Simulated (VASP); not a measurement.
# HgPd (P4/mmm) in VASP: further runs

HgPd is run at these levels: PBEsol; tasks: single point.

All numbers are computed with VASP 6.6.1; they aren't measurements. Logs are shortened: lines on timing, memory, paths and dates and some standing lists are left out, and cuts for length are marked.

## Step 1: The cell of the first run

Symmetry: P4/mmm, No. 123, tetragonal system. Conventional cell: a = 3.030 Å, b = 3.030 Å, c = 3.637 Å, α = 90.00°, β = 90.00°, γ = 90.00°. Within 3.7 Å of Hg (site symmetry 4/mmm) lie 8 Pd at 2.81 Å and 6 Hg at 3.03 to 3.64 Å. Within 3.7 Å of Pd (site symmetry 4/mmm) lie 8 Hg at 2.81 Å and 6 Pd at 3.03 to 3.64 Å.

## Step 2: Single point, PBEsol (strain +0.000 along x and y, -0.015 along z)

File INCAR:

```
SYSTEM = HgPd
PREC = Accurate ; ENCUT = 520
EDIFF = 1E-6 ; ISMEAR = 0
SIGMA = 0.15 ; LREAL = .False.
LASPH = .True. ; NELM = 80
ALGO = Fast ; ISIF = 2
LWAVE = .False. ; LCHARG = .True.
GGA = PS ; LELF = .True.
LVHAR = .True. ; NBANDS = 18
```

File KPOINTS:

```
regular mesh
0
Gamma
  16 16 14
  0 0 0
```

File POSCAR:

```
HgPd
1.0
    3.0299525574      0.0000000000      0.0000000000
    0.0000000000      3.0299525574      0.0000000000
    0.0000000000      0.0000000000      3.6366200000
Hg Pd
1 1
Direct
    0.0000000000      0.0000000000      0.0000000000
    0.5000000000      0.5000000000      0.5000000000
```

Potentials or basis: VASP PAW PBE potentials, release 64 (Hg, Pd).

The run is started by

```console
> cat potpaw_PBE.64/Hg/POTCAR potpaw_PBE.64/Pd/POTCAR > POTCAR
> mpirun -np 1 vasp_std > vasp.out
```

OUTCAR:

```text
SYSTEM = HgPd
   PREC = Accurate
   ENCUT = 520
   EDIFF = 1E-6
   ISMEAR = 0
   LREAL = .False.
   LASPH = .True.
   NELM = 80
   ISIF = 2
   GGA = PS

 ion  position               nearest neighbor table
   1  0.000  0.000  0.000-   2 2.81   2 2.81   2 2.81   2 2.81   2 2.81   2 2.81   2 2.81   2 2.81

   2  0.500  0.500  0.500-   1 2.81   1 2.81   1 2.81   1 2.81   1 2.81   1 2.81   1 2.81   1 2.81

  LATTYP: Found a simple tetragonal cell.
 ALAT       =     3.0299525574
 C/A-ratio  =     1.2002234131

  Lattice vectors:

 A1 = (   3.0299525574,   0.0000000000,   0.0000000000)
 A2 = (   0.0000000000,   3.0299525574,   0.0000000000)
 A3 = (   0.0000000000,   0.0000000000,   3.6366200000)

Analysis of symmetry for initial positions (statically):
=====================================================================
 Subroutine PRICEL returns:
 Original cell was already a primitive cell.

 Routine SETGRP: Setting up the symmetry group for a
 simple tetragonal supercell.

 Subroutine GETGRP returns: Found 16 space group operations
 (whereof 16 operations were pure point group operations)
 out of a pool of 16 trial point group operations.

The static configuration has the point symmetry D_4h.

Analysis of symmetry for dynamics (positions and initial velocities):
=====================================================================
 Subroutine PRICEL returns:
 Original cell was already a primitive cell.

 Routine SETGRP: Setting up the symmetry group for a
 simple tetragonal supercell.

 Subroutine GETGRP returns: Found 16 space group operations
 (whereof 16 operations were pure point group operations)
 out of a pool of 16 trial point group operations.

The dynamic configuration has the point symmetry D_4h.

 Subroutine INISYM returns: Found 16 space group operations
 (whereof 16 operations are pure point group operations),
 and found     1 'primitive' translations

----------------------------------------------------------------------------------------

                                     Primitive cell

  volume of cell :      33.3864

  direct lattice vectors                    reciprocal lattice vectors
     3.029952557  0.000000000  0.000000000     0.330038171  0.000000000  0.000000000
     0.000000000  3.029952557  0.000000000     0.000000000  0.330038171  0.000000000
     0.000000000  0.000000000  3.636620000     0.000000000  0.000000000  0.274980614

  length of vectors
     3.029952557  3.029952557  3.636620000     0.330038171  0.330038171  0.274980614

  position of ions in fractional coordinates (direct lattice)
     0.000000000  0.000000000  0.000000000
[... 81 lines left out ...]
   NSW    =      0    number of steps for IOM
   IBRION =     -1    ionic relax: 0-MD 1-quasi-New 2-CG
   NFREE  =      0    steps in history (QN), initial steepest desc. (CG)
   ISIF   =      2    stress and relaxation
   ISYM   =      2    0-nonsym 1-usesym 2-fastsym
   POTIM  = 0.5000    time-step for ionic-motion
   TEBEG  =    0.0;   TEEND  =   0.0 temperature during run
   PSTRESS=    0.0 pullay stress
   NELECT =      22.0000    total number of electrons
   NUPDOWN=      -1.0000    fix difference up-down
   EMIN   =  10.00;   EMAX   =-10.00  energy-range for DOS
   EFERMI =   0.00;   METHOD = LEGACY
   ISMEAR =     0;   SIGMA  =   0.15  broadening in eV -4-tet -1-fermi 0-gaus
   EFERMI_NEDOS =   21; number of points for ismear=-14 and -15
   IALGO  =     68    algorithm
   IMIX   =      4    mixing-type and parameters
     AMIX     =   0.40;   BMIX     =  1.00
     AMIX_MAG =   1.60;   BMIX_MAG =  1.00
  volume/ion in A,a.u.               =      16.69       112.65
  Fermi-wavevector in a.u.,A,eV,Ry     =   1.424599  2.692101 27.612770  2.029481
  Thomas-Fermi vector in A             =   2.545073
   LORBIT       =      0    0 simple, 1 ext, 2 COOP (PROOUT), +10 PAW based schemes
   GGA     = PS    functional components
   LHFCALC =     F    Hartree Fock is set to
   AEXX    =    0.0000 exact exchange contribution
   IVDW    =     0    specifies the selected vdW correction
   LEPSILON=     F    determine dielectric tensor
   LRPA    =     F    only Hartree local field effects (RPA)
 non-spin polarized calculation
 RMM-DIIS sequential band-by-band and
 Gauss-broadening in eV      SIGMA  =   0.15
  energy-cutoff  :      520.00
  volume of cell :       33.39
 maximum number of plane-waves:       918
 NGX is ok and might be reduce to    24
   NGX = 11   NGY = 11   NGZ = 13

 number of electron      21.9999999 magnetization

 Free energy of the ion-electron system (eV)
  ---------------------------------------------------
  ext. energy  EPLUGINS =         0.00000000
  ---------------------------------------------------
  free energy    TOTEN  =        -6.97567646 eV

  energy without entropy =       -6.96969135  energy(sigma->0) =       -6.97268391

 E-fermi :   7.0141     XC(G=0): -12.8224

 val. band max:        6.9941326129   @ k =   0.5000   0.1250   0.5000
 cond. band min:       7.0228954325   @ k =   0.1875   0.1250   0.3571
 fundamental gap:      0.0287628196
 Fermi energy:         7.0141298051

 k-point     1 :       0.0000    0.0000    0.0000
  band No.  band energies     occupation
      1      -2.9312      2.00000
      2      -1.6605      2.00000
      3      -1.3988      2.00000
      4      -0.0520      2.00000
      5      -0.0520      2.00000
      6       0.4322      2.00000
[... 481 lines left out ...]
      5       0.0160      2.00000
      6       2.4064      2.00000
[... 10 lines left out ...]
     17      18.9671      0.00000
     18      19.9923      0.00000

 [... further k-points ...]

------------------------ aborting loop because EDIFF is reached ----------------------------------------

  FORCE on cell =-STRESS in cart. coord.  units (eV):
  Direction    XX          YY          ZZ          XY          YZ          ZX
  --------------------------------------------------------------------------------------
  -------------------------------------------------------------------------------------
  Total        0.6330200      0.6330200      0.8780286      0.0000000      0.0000000     -0.0000000
  in kB       30.3779474     30.3779474     42.1356466      0.0000000      0.0000000     -0.0000000
  external PRESSURE =      34.2971805 kB  Pullay stress =       0.0000000 kB

 VOLUME and BASIS-vectors are now :
 -----------------------------------------------------------------------------
  energy-cutoff  :      520.00
  volume of cell :       33.39
      direct lattice vectors                 reciprocal lattice vectors
     3.029952557  0.000000000  0.000000000     0.330038171  0.000000000  0.000000000
     0.000000000  3.029952557  0.000000000     0.000000000  0.330038171  0.000000000
     0.000000000  0.000000000  3.636620000     0.000000000  0.000000000  0.274980614

 POSITION                                       TOTAL-FORCE (eV/Angst)
 -----------------------------------------------------------------------------------
      0.00000      0.00000      0.00000         0.000000      0.000000      0.000000
      1.51498      1.51498      1.81831         0.000000      0.000000      0.000000
 -----------------------------------------------------------------------------------
    total drift:                                0.000000      0.000000     -0.000000

  FREE ENERGIE OF THE ION-ELECTRON SYSTEM (eV)
  ---------------------------------------------------
  free  energy   TOTEN  =        -6.9756764607 eV

  energy  without entropy=       -6.9696913544  energy(sigma->0) =       -6.97268391
```

Wall time 2 min (1 thread of Intel Xeon 8259CL, shared host); peak memory 0.33 GiB.

Results:

```
Free energy            : -6.9757 eV
Pressure               : 3.4 GPa
Band gap on the k mesh : zero (bands 11 and 12 overlap by 3.89 eV)
```

Caveat: the cell differs from its parent crystal (strain +0.000 along x and y, -0.015 along z); the cell stands under pressure; the PAW data sets were made with another functional, which shifts forces and pressure a little; spin-orbit coupling is left out, which moves the levels of the heavy elements.

## Step 3: Single point, PBEsol (strain -0.015 along x and y, +0.015 along z)

File INCAR:

```
SYSTEM = HgPd
ALGO = Fast
EDIFF = 1E-7
ENCUT = 520
GGA = PS
ISIF = 2
ISMEAR = 0
LASPH = .True.
LCHARG = .False.
LREAL = .False.
LWAVE = .False.
NBANDS = 18
NELM = 100
PREC = Accurate
SIGMA = 0.15
```

File KPOINTS:

```
k-points
0
Gamma
  16 16 14
  0 0 0
```

File POSCAR:

```
HgPd
1.0
    2.9845032690      0.0000000000      0.0000000000
    0.0000000000      2.9845032690      0.0000000000
    0.0000000000      0.0000000000      3.7473800000
Hg Pd
1 1
Direct
    0.0000000000      0.0000000000      0.0000000000
    0.5000000000      0.5000000000      0.5000000000
```

Potentials or basis: VASP PAW PBE potentials, release 64 (Hg, Pd).

The run is started by

```console
> cat potpaw_PBE.64/Hg/POTCAR potpaw_PBE.64/Pd/POTCAR > POTCAR
> mpirun -np 1 vasp_std > vasp.out
```

OUTCAR:

```text
SYSTEM = HgPd
   EDIFF = 1E-7
   ENCUT = 520
   GGA = PS
   ISIF = 2
   ISMEAR = 0
   LASPH = .True.
   LREAL = .False.
   NELM = 100
   PREC = Accurate

 ion  position               nearest neighbor table
   1  0.000  0.000  0.000-   2 2.82   2 2.82   2 2.82   2 2.82   2 2.82   2 2.82   2 2.82   2 2.82

   2  0.500  0.500  0.500-   1 2.82   1 2.82   1 2.82   1 2.82   1 2.82   1 2.82   1 2.82   1 2.82

  LATTYP: Found a simple tetragonal cell.
 ALAT       =     2.9845032690
 C/A-ratio  =     1.2556126304

  Lattice vectors:

 A1 = (   2.9845032690,   0.0000000000,   0.0000000000)
 A2 = (   0.0000000000,   2.9845032690,   0.0000000000)
 A3 = (   0.0000000000,   0.0000000000,   3.7473800000)

Analysis of symmetry for initial positions (statically):
=====================================================================
 Subroutine PRICEL returns:
 Original cell was already a primitive cell.

 Routine SETGRP: Setting up the symmetry group for a
 simple tetragonal supercell.

 Subroutine GETGRP returns: Found 16 space group operations
 (whereof 16 operations were pure point group operations)
 out of a pool of 16 trial point group operations.

The static configuration has the point symmetry D_4h.

Analysis of symmetry for dynamics (positions and initial velocities):
=====================================================================
 Subroutine PRICEL returns:
 Original cell was already a primitive cell.

 Routine SETGRP: Setting up the symmetry group for a
 simple tetragonal supercell.

 Subroutine GETGRP returns: Found 16 space group operations
 (whereof 16 operations were pure point group operations)
 out of a pool of 16 trial point group operations.

The dynamic configuration has the point symmetry D_4h.

 Subroutine INISYM returns: Found 16 space group operations
 (whereof 16 operations are pure point group operations),
 and found     1 'primitive' translations

----------------------------------------------------------------------------------------

                                     Primitive cell
[... 112 lines left out ...]
  volume/ion in A,a.u.               =      16.69       112.63
  Fermi-wavevector in a.u.,A,eV,Ry     =   1.424706  2.692303 27.616913  2.029786
  Thomas-Fermi vector in A             =   2.545168
   LORBIT       =      0    0 simple, 1 ext, 2 COOP (PROOUT), +10 PAW based schemes
   GGA     = PS    functional components
   LHFCALC =     F    Hartree Fock is set to
   AEXX    =    0.0000 exact exchange contribution
   IVDW    =     0    specifies the selected vdW correction
   LEPSILON=     F    determine dielectric tensor
   LRPA    =     F    only Hartree local field effects (RPA)
 non-spin polarized calculation
 RMM-DIIS sequential band-by-band and
 Gauss-broadening in eV      SIGMA  =   0.15
  energy-cutoff  :      520.00
  volume of cell :       33.38
 maximum number of plane-waves:       926
 NGX is ok and might be reduce to    24
   NGX = 11   NGY = 11   NGZ = 13

 number of electron      21.9999997 magnetization

 Free energy of the ion-electron system (eV)
  ---------------------------------------------------
  ext. energy  EPLUGINS =         0.00000000
  ---------------------------------------------------
  free energy    TOTEN  =        -6.97865936 eV

  energy without entropy =       -6.97427114  energy(sigma->0) =       -6.97646525

 E-fermi :   6.9634     XC(G=0): -12.8235

 val. band max:        6.9579913829   @ k =   0.3125   0.1250   0.4286
 cond. band min:       6.9720074956   @ k =   0.4375   0.0000   0.3571
 fundamental gap:      0.0140161127
 Fermi energy:         6.9633592300

 k-point     1 :       0.0000    0.0000    0.0000
  band No.  band energies     occupation
      1      -2.9825      2.00000
      2      -1.7409      2.00000
      3      -1.3974      2.00000
      4      -0.0343      2.00000
      5      -0.0343      2.00000
      6       0.5202      2.00000
[... 481 lines left out ...]
      5       0.0095      2.00000
      6       2.4791      2.00000
[... 10 lines left out ...]
     17      19.2769      0.00000
     18      20.2430      0.00000

 [... further k-points ...]

------------------------ aborting loop because EDIFF is reached ----------------------------------------

  FORCE on cell =-STRESS in cart. coord.  units (eV):
  Direction    XX          YY          ZZ          XY          YZ          ZX
  --------------------------------------------------------------------------------------
  -------------------------------------------------------------------------------------
  Total        0.7580890      0.7580890      0.6645096      0.0000000      0.0000000      0.0000000
  in kB       36.3880608     36.3880608     31.8962769      0.0000000      0.0000000      0.0000000
  external PRESSURE =      34.8907995 kB  Pullay stress =       0.0000000 kB

 VOLUME and BASIS-vectors are now :
 -----------------------------------------------------------------------------
  energy-cutoff  :      520.00
  volume of cell :       33.38
      direct lattice vectors                 reciprocal lattice vectors
     2.984503269  0.000000000  0.000000000     0.335064133  0.000000000  0.000000000
     0.000000000  2.984503269  0.000000000     0.000000000  0.335064133  0.000000000
     0.000000000  0.000000000  3.747380000     0.000000000  0.000000000  0.266853108

 POSITION                                       TOTAL-FORCE (eV/Angst)
 -----------------------------------------------------------------------------------
      0.00000      0.00000      0.00000         0.000000      0.000000      0.000000
      1.49225      1.49225      1.87369         0.000000      0.000000      0.000000
 -----------------------------------------------------------------------------------
    total drift:                                0.000000      0.000000     -0.000000

  FREE ENERGIE OF THE ION-ELECTRON SYSTEM (eV)
  ---------------------------------------------------
  free  energy   TOTEN  =        -6.9786593559 eV

  energy  without entropy=       -6.9742711433  energy(sigma->0) =       -6.97646525
```

It took 2.5 min on 1 thread of Intel Xeon 8259CL, shared host; peak memory 0.33 GiB.

Results:

```
Free energy            : -6.9787 eV
Pressure               : 3.5 GPa
Band gap on the k mesh : zero (bands 11 and 12 overlap by 3.99 eV)
```

Stress tensor (GPa, compression positive):
```
3.64 0.00 0.00
0.00 3.64 0.00
0.00 0.00 3.19
```

Caveat: the cell differs from its parent crystal (strain -0.015 along x and y, +0.015 along z); the cell stands under pressure; the PAW data sets were made with another functional, which shifts forces and pressure a little; spin-orbit coupling is left out, which moves the levels of the heavy elements.

(Part 1 of 3 ends here.)

The gap in the log of VASP goes by the Fermi energy; the results here count the filled bands.